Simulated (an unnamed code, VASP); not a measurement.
# Cross-check of SiO2 between VASP and the unnamed code, part 2 of 2

Aim: how closely do two programs agree when they are given the same cell, functional and k mesh? The cell is taken from a series of runs on this material, whose earlier steps may have relaxed, scaled, displaced or heated it; both programs get it as it stands.

VASP 6.6.1 and the unnamed code.

So far: The structure; VASP: relaxation of cell and atoms, PBEsol.

### Step 3. The unnamed code: relaxation of cell and atoms, PBEsol

Level of this step: the unnamed code beside VASP: Kohn-Sham DFT, plane waves, PBEsol (unnamed code).

The unnamed code runs on its PAW soft_1 files.

The same cell, functional and mesh now go to the unnamed code.

Contents of input.yaml:

```yaml
crystal:
  lattice:
    - [0.0, 4.7404924977, 7.3908320802]
    - [2.3659058026, 0.0, 7.3908320802]
    - [2.3659058026, 4.7404924977, 0.0]
  atoms:
    - { symbol: Si, position: [0.5631028723, 0.5631028723, 0.9368971277] }
    - { symbol: Si, position: [0.3131028723, 0.3131028723, 0.6868971277] }
    - { symbol: Si, position: [0.6868971277, 0.6868971277, 0.3131028723] }
    - { symbol: Si, position: [0.9368971277, 0.9368971277, 0.5631028723] }
    - { symbol: O, position: [0.625, 0.125, 0.625] }
    - { symbol: O, position: [0.625, 0.625, 0.125] }
    - { symbol: O, position: [0.625, 0.625, 0.625] }
    - { symbol: O, position: [0.125, 0.625, 0.625] }
    - { symbol: O, position: [0.1856751346, 0.8143248654, 0.1856751346] }
    - { symbol: O, position: [0.8143248654, 0.1856751346, 0.8143248654] }
    - { symbol: O, position: [0.4356751346, 0.0643248654, 0.4356751346] }
    - { symbol: O, position: [0.0643248654, 0.4356751346, 0.0643248654] }
kpoints:
  mp_grid: { grid: [6, 6, 6] }
hamiltonian:
  xc: pbesol
  pseudopotentials: { kind: paw, paw: { folder: soft_1 }, xc_functional: pbe }
scf:
  occupations: { method: fixed }
output:
  forces: true
  stress: true
  eigenvalues: true
basis:
  ecutwfc: 600.0
relax:
  adjacent_minimum: "off"
  f_tol: 0.001
  max_steps: 60
  cell: { stress_tol: 0.01 }
```

On the command line:

```sh
$ dft run input.yaml --threads 4 --pin off --max-ram 10240MiB --backend cpu --events-out ev --progress --plain --runs-dir out
```

Numbers of over 12 decimals in the logs are rounded to 6 here.

The program printed:

```text
Engine: dft, aarch64-unknown-linux-gnu
Pseudopotentials: kind: paw
Pseudopotential: Si, paw, valence charge 4, recommended cutoff 420 eV (normal), soft_1/Si.paw
Pseudopotential: O, paw, valence charge 6, recommended cutoff 420 eV (normal), soft_1/O.paw
Functional definition: PBEsol
  exchange = pbesol_x
  correlation = pbesol_c
Crystal: 12 atoms, lattice volume = 165.785 Å³
Basis set: ecut = 600 eV, 5543 PW (Γ), exchange–correlation on 144×128×90 points (8 copies of the dense FFT grid, shifted against one another)
Bands: 44, of which v1, the nominal top of the filled ones, is band 32 counted from 1 (31 counted from 0)
Symmetry: 8 space group operations
Space group: Fddd (ITA 70), of the structure as read, at distance tolerance 5.5e-5 Å
k-points: 46 of 216
Non-local potential: Si, projectors of the file, l = 0: 2, l = 1: 2, l = 2: 1
Non-local potential: O, projectors of the file, l = 0: 2, l = 1: 2, l = 2: 1
PAW form: soft (Blöchl's): semilocal exchange-correlation on the pseudo side does not see the compensation charge
PAW frozen core: Si, regenerated for the run's functional, and the local potential with it (the file was generated under x = pbe(κ = 0.804, μ = 0.219515), c = pbe(β = 0.066725))
PAW frozen core: O, regenerated for the run's functional, and the local potential with it (the file was generated under x = pbe(κ = 0.804, μ = 0.219515), c = pbe(β = 0.066725))
PAW one-centre angular grid: Si, 110 points (default); XC on 64 Gauss nodes
PAW one-centre angular grid: O, 110 points (default); XC on 64 Gauss nodes
Initial density: superposition of atomic densities (chi_scale 0.1, normalization cell, long waves kept (reshape's long-wave potential 0.01 eV rms))
Initial wavefunctions: pseudopotential atomic-orbital guess
Functional: x = pbesol(κ = 0.804, μ = 0.123457), c = pbesol(β = 0.046)
SCF iter   1: F=—  HF=-6992.433950 eV  |F-HF|=—  |Δ(HF+E_count)|=         —  Δρ=1.19e-1  dr2=2.14e1  ethr=3.10e-3  ⟨swp⟩=4.8  Hψ=8371  notcnv=0  defer=384
preconditioner: auto → Resta (q_TF=auto, 2.328 Å⁻¹)  ε∞=2.7  [insulator: Δε(μ)=6.981 eV  Ē_g=17.821 eV  n_scr=30 (ndim 8)  ℏωp=23.1 eV  f_vac=0.053  ε∞_Penn≈2.7]
SCF iter   2: F=—  HF=-6986.545519 eV  |F-HF|=—  |Δ(HF+E_count)|=    5.89e0  Δρ=4.14e-2  dr2=1.17e0  ethr=3.10e-3  ⟨swp⟩=3.8  Hψ=5331  notcnv=0  defer=408
SCF iter   3: F=—  HF=-6986.405690 eV  |F-HF|=—  |Δ(HF+E_count)|=   1.40e-1  Δρ=2.01e-2  dr2=3.80e-1  ethr=1.83e-3  ⟨swp⟩=2.0  Hψ=1880  notcnv=0  defer=451
SCF iter   4: F=—  HF=-6986.400093 eV  |F-HF|=—  |Δ(HF+E_count)|=   5.60e-3  Δρ=1.68e-3  dr2=4.13e-3  ethr=5.93e-4  ⟨swp⟩=3.0  Hψ=3337  notcnv=0  defer=455
SCF iter   5: F=—  HF=-6986.407988 eV  |F-HF|=—  |Δ(HF+E_count)|=   7.90e-3  Δρ=1.20e-3  dr2=1.72e-3  ethr=6.45e-6  ⟨swp⟩=3.1  Hψ=3471  notcnv=0  defer=460
SCF iter   6: F=—  HF=-6986.407927 eV  |F-HF|=—  |Δ(HF+E_count)|=   6.15e-5  Δρ=2.52e-4  dr2=9.88e-5  ethr=2.69e-6  ⟨swp⟩=2.1  Hψ=3068  notcnv=0  defer=460
SCF iter   7: F=—  HF=-6986.408033 eV  |F-HF|=—  |Δ(HF+E_count)|=   1.06e-4  Δρ=6.32e-5  dr2=5.69e-6  ethr=1.54e-7  ⟨swp⟩=2.0  Hψ=3211  notcnv=0  defer=460
SCF iter   8: F=—  HF=-6986.408053 eV  |F-HF|=—  |Δ(HF+E_count)|=   2.02e-5  Δρ=9.54e-6  dr2=1.42e-7  ethr=8.90e-9  ⟨swp⟩=2.0  Hψ=3286  notcnv=0  defer=460
SCF iter   9: F=-6986.408054 eV  HF=-6986.408054 eV  |F-HF|=1.69e-8  |Δ(HF+E_count)|=   5.22e-7  Δρ=1.69e-6  dr2=6.29e-9  ethr=1.56e-10  ⟨swp⟩=17.2  Hψ=14198  notcnv=0
SCF 1 converged in 9 iterations: F = -6986.408054 eV  dr2 = 6.29e-9
  greatest PAW one-centre occupation: 0.860 electrons in one spin orbital (limit 2), on the O atom at site 10 (counted from 0), in its partial waves of l = 0
relax step   1: F+E_penalty+E_count = -6986.40805389 eV  Δ(F+E_penalty+E_count) = +0.000e0 eV  max|allowed force component| = 4.973e-3 eV/Å  Δτ_max = 0.0000 Å  P = -0.002 GPa  Ω = 165.785 Å³  (9 SCF iters, dr2 threshold 1.00e-7 eV, accepted)
[...]
relax step   2: F+E_penalty+E_count = -6986.40805452 eV  Δ(F+E_penalty+E_count) = -6.308e-7 eV  max|allowed force component| = 3.011e-3 eV/Å  Δτ_max = 0.0000 Å  P = -0.001 GPa  Ω = 165.784 Å³  energy of the carried Pulay correction = +2.792e-8 eV  (4 SCF iters, dr2 threshold 1.55e-9 eV, accepted)
[...]
relax step   3: F+E_penalty+E_count = -6986.40805489 eV  Δ(F+E_penalty+E_count) = -3.647e-7 eV  max|allowed force component| = 1.463e-4 eV/Å  Δτ_max = 0.0001 Å  P = +0.000 GPa  Ω = 165.784 Å³  energy of the carried Pulay correction = +2.851e-8 eV  (4 SCF iters, dr2 threshold 5.67e-10 eV, accepted)
[...]
relax step   4: F+E_penalty+E_count = -6986.40805454 eV  Δ(F+E_penalty+E_count) = +3.423e-7 eV  max|allowed force component| = 1.490e-4 eV/Å  Δτ_max = 0.0000 Å  P = +0.000 GPa  Ω = 165.784 Å³  stress off target by 7.33e-4 GPa  SCF on the basis re-selected at this cell (its energy is not comparable with the rows above)  (6 SCF iters)
basis re-selected at this cell: Δ(F+E_penalty+E_count) = +3.423e-7 eV, ΔP = +0.000 GPa vs the last step (what re-selecting the basis moved, of the pressure what is left beyond the Pulay correction that the steps carried, after the strain that the cell walked since its last selection, with what the two solves' SCF thresholds leave and, on support functions, any second-order correction that the steps lacked; it is no m [...]
SCF converged after 6 iterations
Free energy (F): -6986.408055 eV
Harris-Foulkes:  -6986.408055 eV  (|F-HF|=3.64e-12)
Internal energy: -6986.408055 eV  (E = F + TS)
E sigma→0 (E₀):  -6986.408055 eV
Fermi energy:    1.592914 eV
--- Per-component energies (eV) ---
  E_band       = -335.953677
  E_kinetic    = 1548.571302
  E_local      = -4233.720157  (includes V_loc(G=0)·N_el)
  E_nonlocal   = 510.911954
  E_hartree    = 1562.443934
  E_xc         = -792.586471
  E_vxc        = -921.268557  (∫ρ·V_xc dr)
  E_paw        = -3256.678326  (= ΣΔE_a)
  E_vpaw       = -365.337699  (= ΣTr[D̂ρ^β])
  E_aug_tail   = 0.001626  (compensation charges beyond the density's cutoff)
  E_ewald      = -2325.760463
  E_core_change = 0.408546  (= ΣΔE_core)
  E_smearing   = -0.000000  (= −TS)
  E_closure    = -0.000000  (closes the sum)
  Σ components = -6986.408055   (vs F -6986.408055, Δ=0.00e0)
--- Forces (eV/Å), atoms counted from 1 ---
  atom   1  Si     0.00000000     0.00000000     0.00002417
  atom   2  Si    -0.00000000    -0.00000000     0.00002417
  atom   3  Si    -0.00000000    -0.00000000    -0.00002417
  atom   4  Si     0.00000000     0.00000000    -0.00002417
  atom   5  O      0.00000000    -0.00000000     0.00000000
  atom   6  O      0.00000000     0.00000000    -0.00000000
  atom   7  O      0.00000000     0.00000000     0.00000000
  atom   8  O     -0.00000000     0.00000000     0.00000000
  atom   9  O      0.00000000     0.00014904     0.00000000
  atom  10  O      0.00000000    -0.00014904     0.00000000
  atom  11  O      0.00000000     0.00014904    -0.00000000
  atom  12  O     -0.00000000    -0.00014904    -0.00000000
  max |Σ_I F_I| component: 2.71e-19 eV/Å
--- Stress (GPa, compression-positive) ---
        0.000733       0.000000      -0.000000
        0.000000      -0.000142       0.000000
       -0.000000       0.000000      -0.000524
  P = ⅓ Tr σ = 0.0000 GPa (0.000 kbar)
--- Band table (eV; the first three rows and the last of 46) ---
  k-point 0: bands = [... 28 lower, 0.9926, 1.1616, 1.5616, 1.5929, 7.2174, 9.7528, 9.7998, 10.1534, ... 8 higher]
  k-point 1: bands = [... 28 lower, 0.9167, 1.1751, 1.4449, 1.5140, 7.6714, 9.9926, 10.0989, 10.2104, ... 8 higher]
  k-point 2: bands = [... 28 lower, 0.8865, 1.1979, 1.3123, 1.3435, 8.7285, 10.2808, 10.5354, 10.7377, ... 8 higher]
  k-point 45: bands = [... 28 lower, 0.9775, 0.9775, 1.4403, 1.4403, 8.3697, 8.3697, 10.2344, 10.2344, ... 8 higher]
--- Relaxed structure (3 steps of the walk, 3 accepted, 1 SCFs on fresh bases) ---
  F+E_penalty+E_count = -6986.40805454 eV   max|allowed force component| = 1.490e-4 eV/Å   (the final SCF, on the basis selected at the relaxed cell)
  cell:  # Å, volume = 165.7844 Å³
    - [0, 4.740555, 7.390678]
    - [2.365921, 0, 7.390678]
    - [2.365921, 4.740555, 0]
  atoms:
    - { symbol: Si, position: [0.563097, 0.563097, 0.936903] }
    - { symbol: Si, position: [0.313097, 0.313097, 0.686903] }
    - { symbol: Si, position: [0.686903, 0.686903, 0.313097] }
    - { symbol: Si, position: [0.936903, 0.936903, 0.563097] }
    - { symbol: O, position: [0.625, 0.125000, 0.625] }
    - { symbol: O, position: [0.625, 0.625, 0.125] }
    - { symbol: O, position: [0.625, 0.625, 0.625] }
    - { symbol: O, position: [0.125, 0.625, 0.625] }
    - { symbol: O, position: [0.185678, 0.814322, 0.185678] }
    - { symbol: O, position: [0.814322, 0.185678, 0.814322] }
    - { symbol: O, position: [0.435678, 0.064322, 0.435678] }
    - { symbol: O, position: [0.064322, 0.435678, 0.064322] }
```

It took 30 s on 4 threads of Arm Neoverse V2, shared host; peak memory 0.94 GiB.

Reading the cycles: dr2 is the Hartree energy of the density residual (eV), the measure of convergence; HF is the Harris–Foulkes estimate of the energy, which meets the free energy F at convergence.

### Step 4. Differences

Known differences besides the potentials themselves: fixed occupations in the unnamed code, narrow Gaussian smearing in VASP; the unnamed code makes its cores anew for this functional, VASP keeps those of its PBE data sets; the unnamed code adds a Pulay correction to the stress that steers its cell, VASP none. Total energies have different zeros and are not compared.

Compared:

| quantity | unnamed code | VASP | difference |
| --- | --- | --- | --- |
| volume (Å³) | 165.78 | 166.01 | -0.14 % |
| edge a after relaxation, in the typed setting (Å) | 8.780 | 8.785 | -0.05 % |
| edge b after relaxation, in the typed setting (Å) | 7.760 | 7.766 | -0.08 % |
| edge c after relaxation, in the typed setting (Å) | 5.298 | 5.298 | +0.00 % |

### Step 5. Summary of results

| Quantity | Value |
| --- | --- |
| difference in volume (relaxation of cell and atoms, PBEsol) | -0.14 % |

The difference in volume is -0.14 % (relaxation of cell and atoms, PBEsol), within the 1.2 % picked in this series as the mark of a large difference, as far as the stopping tolerances let one tell. 1 further pair of this series is not shown here. How closely two codes agree says nothing of how well the functional describes the real material.

[Lines on the potential files, build, host, timing and source positions are cut from VASP's logs without a mark.]

[Logs are printed without paths, hosts, clocks, repeated set-up lines and the standing remarks that a program may print on its own settings, such as how far it seeks lower states.]

[Hosts, paths, dates, database ids (printed as entryN), source tags and the programs' standing remarks are cut or masked in the printed files.]

[VASP runs that did not converge can be left out without a line of their own.]
